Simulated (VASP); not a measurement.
# Zn3IrN (Pm-3m) in VASP: notebook

Zn3IrN is run at these levels: PBE; tasks: single point, relaxation of cell and atoms.

All numbers are computed with VASP 6.6.1; they aren't measurements. Logs are shortened: lines on timing, memory, paths and dates and some standing lists are left out, and cuts for length are marked.

## Step 1: The cell of the first run

It takes space group Pm-3m (No. 221, cubic). The conventional cell has a = 4.745 Å, b = 4.745 Å, c = 4.745 Å, α = 90.00°, β = 90.00°, γ = 90.00°. Within 3.1 Å of Ir (site symmetry m-3m) lie 6 Zn at 2.37 Å. Within 3.1 Å of Zn (site symmetry 4/mmm) lie 2 Ir at 2.37 Å. Within 4.4 Å of N (site symmetry m-3m) lie 12 Zn at 3.36 Å and 8 Ir at 4.11 Å.

## Step 2: Single point, PBE

INCAR reads:

```
PREC     = Accurate       # precision mode
ENCUT    = 520            # plane-wave cutoff, eV
EDIFF    = 1E-6           # SCF threshold, eV
ISMEAR   = -1             # smearing method
SIGMA    = 0.05           # smearing width, eV
LREAL    = F              # projectors in reciprocal space
LASPH    = T              # aspherical terms in the spheres
NELM     = 100            # most SCF steps
ALGO     = Normal         # electronic algorithm
ISIF     = 2              # what is computed and relaxed
LWAVE    = F              # write WAVECAR
LCHARG   = F              # write CHGCAR
GGA      = PE             # functional
NBANDS   = 33             # bands
```

KPOINTS reads:

```
regular mesh
0
Gamma
  5 5 5
```

POSCAR reads:

```
Zn3IrN
1.0
    4.7450928695      0.0000000000      0.0000000000
    0.0000000000      4.7450928695      0.0000000000
    0.0000000000      0.0000000000      4.7450928695
Ir Zn N
1 3 1
Direct
    0.5000000000      0.5000000000      0.5000000000
    0.5000000000      0.5000000000      0.0000000000
    0.5000000000      0.0000000000      0.5000000000
    0.0000000000      0.5000000000      0.5000000000
    0.0000000000      0.0000000000      0.0000000000
```

Potentials or basis: VASP PAW PBE potentials, release 64 (Ir, Zn, N).

The run is started by

```console
> cat potpaw_PBE.64/Ir/POTCAR potpaw_PBE.64/Zn/POTCAR potpaw_PBE.64/N/POTCAR > POTCAR
> mpirun -np 1 vasp_std > vasp.out
```

OUTCAR:

```text
PREC = Accurate
   ENCUT = 520
   EDIFF = 1E-6
   ISMEAR = -1
   LREAL = F
   LASPH = T
   NELM = 100
   ISIF = 2
   GGA = PE

 ion  position               nearest neighbor table
   1  0.500  0.500  0.500-   2 2.37   3 2.37   4 2.37   2 2.37   3 2.37   4 2.37
   2  0.500  0.500  0.000-   1 2.37   1 2.37
   3  0.500  0.000  0.500-   1 2.37   1 2.37
   4  0.000  0.500  0.500-   1 2.37   1 2.37
   5  0.000  0.000  0.000-

  LATTYP: Found a simple cubic cell.
 ALAT       =     4.7450928695

  Lattice vectors:

 A1 = (   4.7450928695,   0.0000000000,   0.0000000000)
 A2 = (   0.0000000000,   4.7450928695,   0.0000000000)
 A3 = (   0.0000000000,   0.0000000000,   4.7450928695)

Analysis of symmetry for initial positions (statically):
=====================================================================
 Subroutine PRICEL returns:
 Original cell was already a primitive cell.

 Routine SETGRP: Setting up the symmetry group for a
 simple cubic supercell.

 Subroutine GETGRP returns: Found 48 space group operations
 (whereof 48 operations were pure point group operations)
 out of a pool of 48 trial point group operations.

The static configuration has the point symmetry O_h .

Analysis of symmetry for dynamics (positions and initial velocities):
=====================================================================
 Subroutine PRICEL returns:
 Original cell was already a primitive cell.

 Routine SETGRP: Setting up the symmetry group for a
 simple cubic supercell.

 Subroutine GETGRP returns: Found 48 space group operations
 (whereof 48 operations were pure point group operations)
 out of a pool of 48 trial point group operations.

The dynamic configuration has the point symmetry O_h .

 Subroutine INISYM returns: Found 48 space group operations
 (whereof 48 operations are pure point group operations),
 and found     1 'primitive' translations

----------------------------------------------------------------------------------------

                                     Primitive cell

  volume of cell :     106.8401

  direct lattice vectors                    reciprocal lattice vectors
[... 74 lines left out ...]
   LSORBIT =      F    spin-orbit coupling
   LASPH  =      T    aspherical Exc in radial PAW
   ENCUT  =  520.0 eV  38.22 Ry    6.18 a.u.   8.82  8.82  8.82*2*pi/ulx,y,z
   NELM   =    100;   NELMIN=  2; NELMDL= -5     # of ELM steps
   EDIFF  = 0.1E-05   stopping-criterion for ELM
   LREAL  =      F    real-space projection
   EDIFFG = 0.1E-04   stopping-criterion for IOM
   NSW    =      0    number of steps for IOM
   IBRION =     -1    ionic relax: 0-MD 1-quasi-New 2-CG
   NFREE  =      0    steps in history (QN), initial steepest desc. (CG)
   ISIF   =      2    stress and relaxation
   ISYM   =      2    0-nonsym 1-usesym 2-fastsym
   POTIM  = 0.5000    time-step for ionic-motion
   TEBEG  =    0.0;   TEEND  =   0.0 temperature during run
   PSTRESS=    0.0 pullay stress
   NELECT =      50.0000    total number of electrons
   NUPDOWN=      -1.0000    fix difference up-down
   EMIN   =  10.00;   EMAX   =-10.00  energy-range for DOS
   EFERMI =   0.00;   METHOD = LEGACY
   ISMEAR =    -1;   SIGMA  =   0.05  broadening in eV -4-tet -1-fermi 0-gaus
   EFERMI_NEDOS =   21; number of points for ismear=-14 and -15
   IALGO  =     38    algorithm
   IMIX   =      4    mixing-type and parameters
     AMIX     =   0.40;   BMIX     =  1.00
     AMIX_MAG =   1.60;   BMIX_MAG =  1.00
  volume/ion in A,a.u.               =      21.37       144.20
  Fermi-wavevector in a.u.,A,eV,Ry     =   1.271023  2.401885 21.980209  1.615500
  Thomas-Fermi vector in A             =   2.403979
   LORBIT       =      0    0 simple, 1 ext, 2 COOP (PROOUT), +10 PAW based schemes
   GGA     = PE    functional components
   LHFCALC =     F    Hartree Fock is set to
   AEXX    =    0.0000 exact exchange contribution
   IVDW    =     0    specifies the selected vdW correction
   LEPSILON=     F    determine dielectric tensor
   LRPA    =     F    only Hartree local field effects (RPA)
 non-spin polarized calculation
  energy-cutoff  :      520.00
  volume of cell :      106.84
 maximum number of plane-waves:      2899
 NGX is ok and might be reduce to    36
   NGX = 17   NGY = 17   NGZ = 17

 number of electron      50.0000054 magnetization

 Free energy of the ion-electron system (eV)
  ---------------------------------------------------
  ext. energy  EPLUGINS =         0.00000000
  ---------------------------------------------------
  free energy    TOTEN  =       -13.28671419 eV

  energy without entropy =      -13.23755538  energy(sigma->0) =      -13.26213479

 E-fermi :   0.1202     XC(G=0):  -9.4649

 val. band max:        0.0858400882   @ k =   0.2000   0.2000   0.0000
 cond. band min:       0.2188190318   @ k =   0.4000   0.0000   0.0000
 fundamental gap:      0.1329789435
 Fermi energy:         0.1202224113

 k-point     1 :       0.0000    0.0000    0.0000
  band No.  band energies     occupation
      1     -11.4911      2.00000
      2      -7.1035      2.00000
      3      -6.5842      2.00000
      4      -6.5842      2.00000
      5      -6.2910      2.00000
      6      -6.2910      2.00000
[... 349 lines left out ...]
     32       9.4586      0.00000
     33      10.1299      0.00000

------------------------ aborting loop because EDIFF is reached ----------------------------------------

  FORCE on cell =-STRESS in cart. coord.  units (eV):
  Direction    XX          YY          ZZ          XY          YZ          ZX
  --------------------------------------------------------------------------------------
  -------------------------------------------------------------------------------------
  Total        0.2077796      0.2077796      0.2077796      0.0000000      0.0000000      0.0000000
  in kB        3.1158697      3.1158697      3.1158697      0.0000000      0.0000000      0.0000000
  external PRESSURE =       3.1158697 kB  Pullay stress =       0.0000000 kB

 VOLUME and BASIS-vectors are now :
 -----------------------------------------------------------------------------
  energy-cutoff  :      520.00
  volume of cell :      106.84
      direct lattice vectors                 reciprocal lattice vectors
     4.745092869  0.000000000  0.000000000     0.210744031  0.000000000  0.000000000
     0.000000000  4.745092869  0.000000000     0.000000000  0.210744031  0.000000000
     0.000000000  0.000000000  4.745092869     0.000000000  0.000000000  0.210744031

 POSITION                                       TOTAL-FORCE (eV/Angst)
 -----------------------------------------------------------------------------------
      2.37255      2.37255      2.37255         0.000000      0.000000      0.000000
      2.37255      2.37255      0.00000         0.000000      0.000000      0.000000
      2.37255      0.00000      2.37255         0.000000      0.000000      0.000000
      0.00000      2.37255      2.37255         0.000000      0.000000      0.000000
      0.00000      0.00000      0.00000         0.000000      0.000000      0.000000
 -----------------------------------------------------------------------------------
    total drift:                                0.000000      0.000000      0.000000

  FREE ENERGIE OF THE ION-ELECTRON SYSTEM (eV)
  ---------------------------------------------------
  free  energy   TOTEN  =       -13.2867141930 eV

  energy  without entropy=      -13.2375553798  energy(sigma->0) =      -13.26213479
```

Run time: 46 s. Hardware: 1 thread of Intel Xeon Platinum 8259CL at 2.50GHz (Skylake/Cascade Lake), shared host; peak memory 0.22 GiB.

Results:

```
Free energy            : -13.2867 eV
Pressure               : 0.3 GPa
Band gap on the k mesh : zero (bands 25 and 26 overlap by 0.02 eV)
```

Caveat: spin-orbit coupling is left out, which moves the levels of the heavy elements.

## Step 3: Single point, PBE

INCAR reads:

```
SYSTEM = Zn3IrN
ALGO = Normal
EDIFF = 1E-7
ENCUT = 520
GGA = PE
ISIF = 2
ISMEAR = -1
LASPH = .True.
LCHARG = .True.
LELF = .True.
LREAL = .False.
LVHAR = .True.
LWAVE = .False.
NBANDS = 33
NELM = 100
PREC = Accurate
SIGMA = 0.05
```

KPOINTS reads:

```
k-points
0
Gamma
  6 6 6
  0 0 0
```

POSCAR is that of step 2.

Potentials or basis: VASP PAW PBE potentials, release 64 (Ir, Zn, N).

The run is started by

```console
> cat potpaw_PBE.64/Ir/POTCAR potpaw_PBE.64/Zn/POTCAR potpaw_PBE.64/N/POTCAR > POTCAR
> mpirun -np 1 vasp_std > vasp.out
```

It took 1.9 min on 1 thread of Intel Xeon Platinum 8259CL at 2.50GHz (Skylake/Cascade Lake), shared host; peak memory 0.24 GiB.

The run converged. Its results:

```
Free energy            : -13.2575 eV
Pressure               : 0.4 GPa
Band gap on the k mesh : zero (bands 25 and 26 overlap by 0.13 eV)
```

Levels at points of the mesh, in eV from the Fermi level:
```
           k point  band 23  band 24  band 25  band 26  band 27  band 28
(0.00, 0.00, 0.00)    -0.36    -0.36    -0.36     2.23     2.23     2.23
(0.50, 0.00, 0.00)    -0.37    -0.04    -0.04     0.08     2.34     2.34
(0.50, 0.50, 0.00)    -0.99    -0.99    -0.18     0.56     0.56     3.65
(0.50, 0.50, 0.50)    -1.41    -1.41    -1.41    -0.14    -0.14    -0.14
```

Caveat: spin-orbit coupling is left out, which moves the levels of the heavy elements.

[end of part 1 of 2]
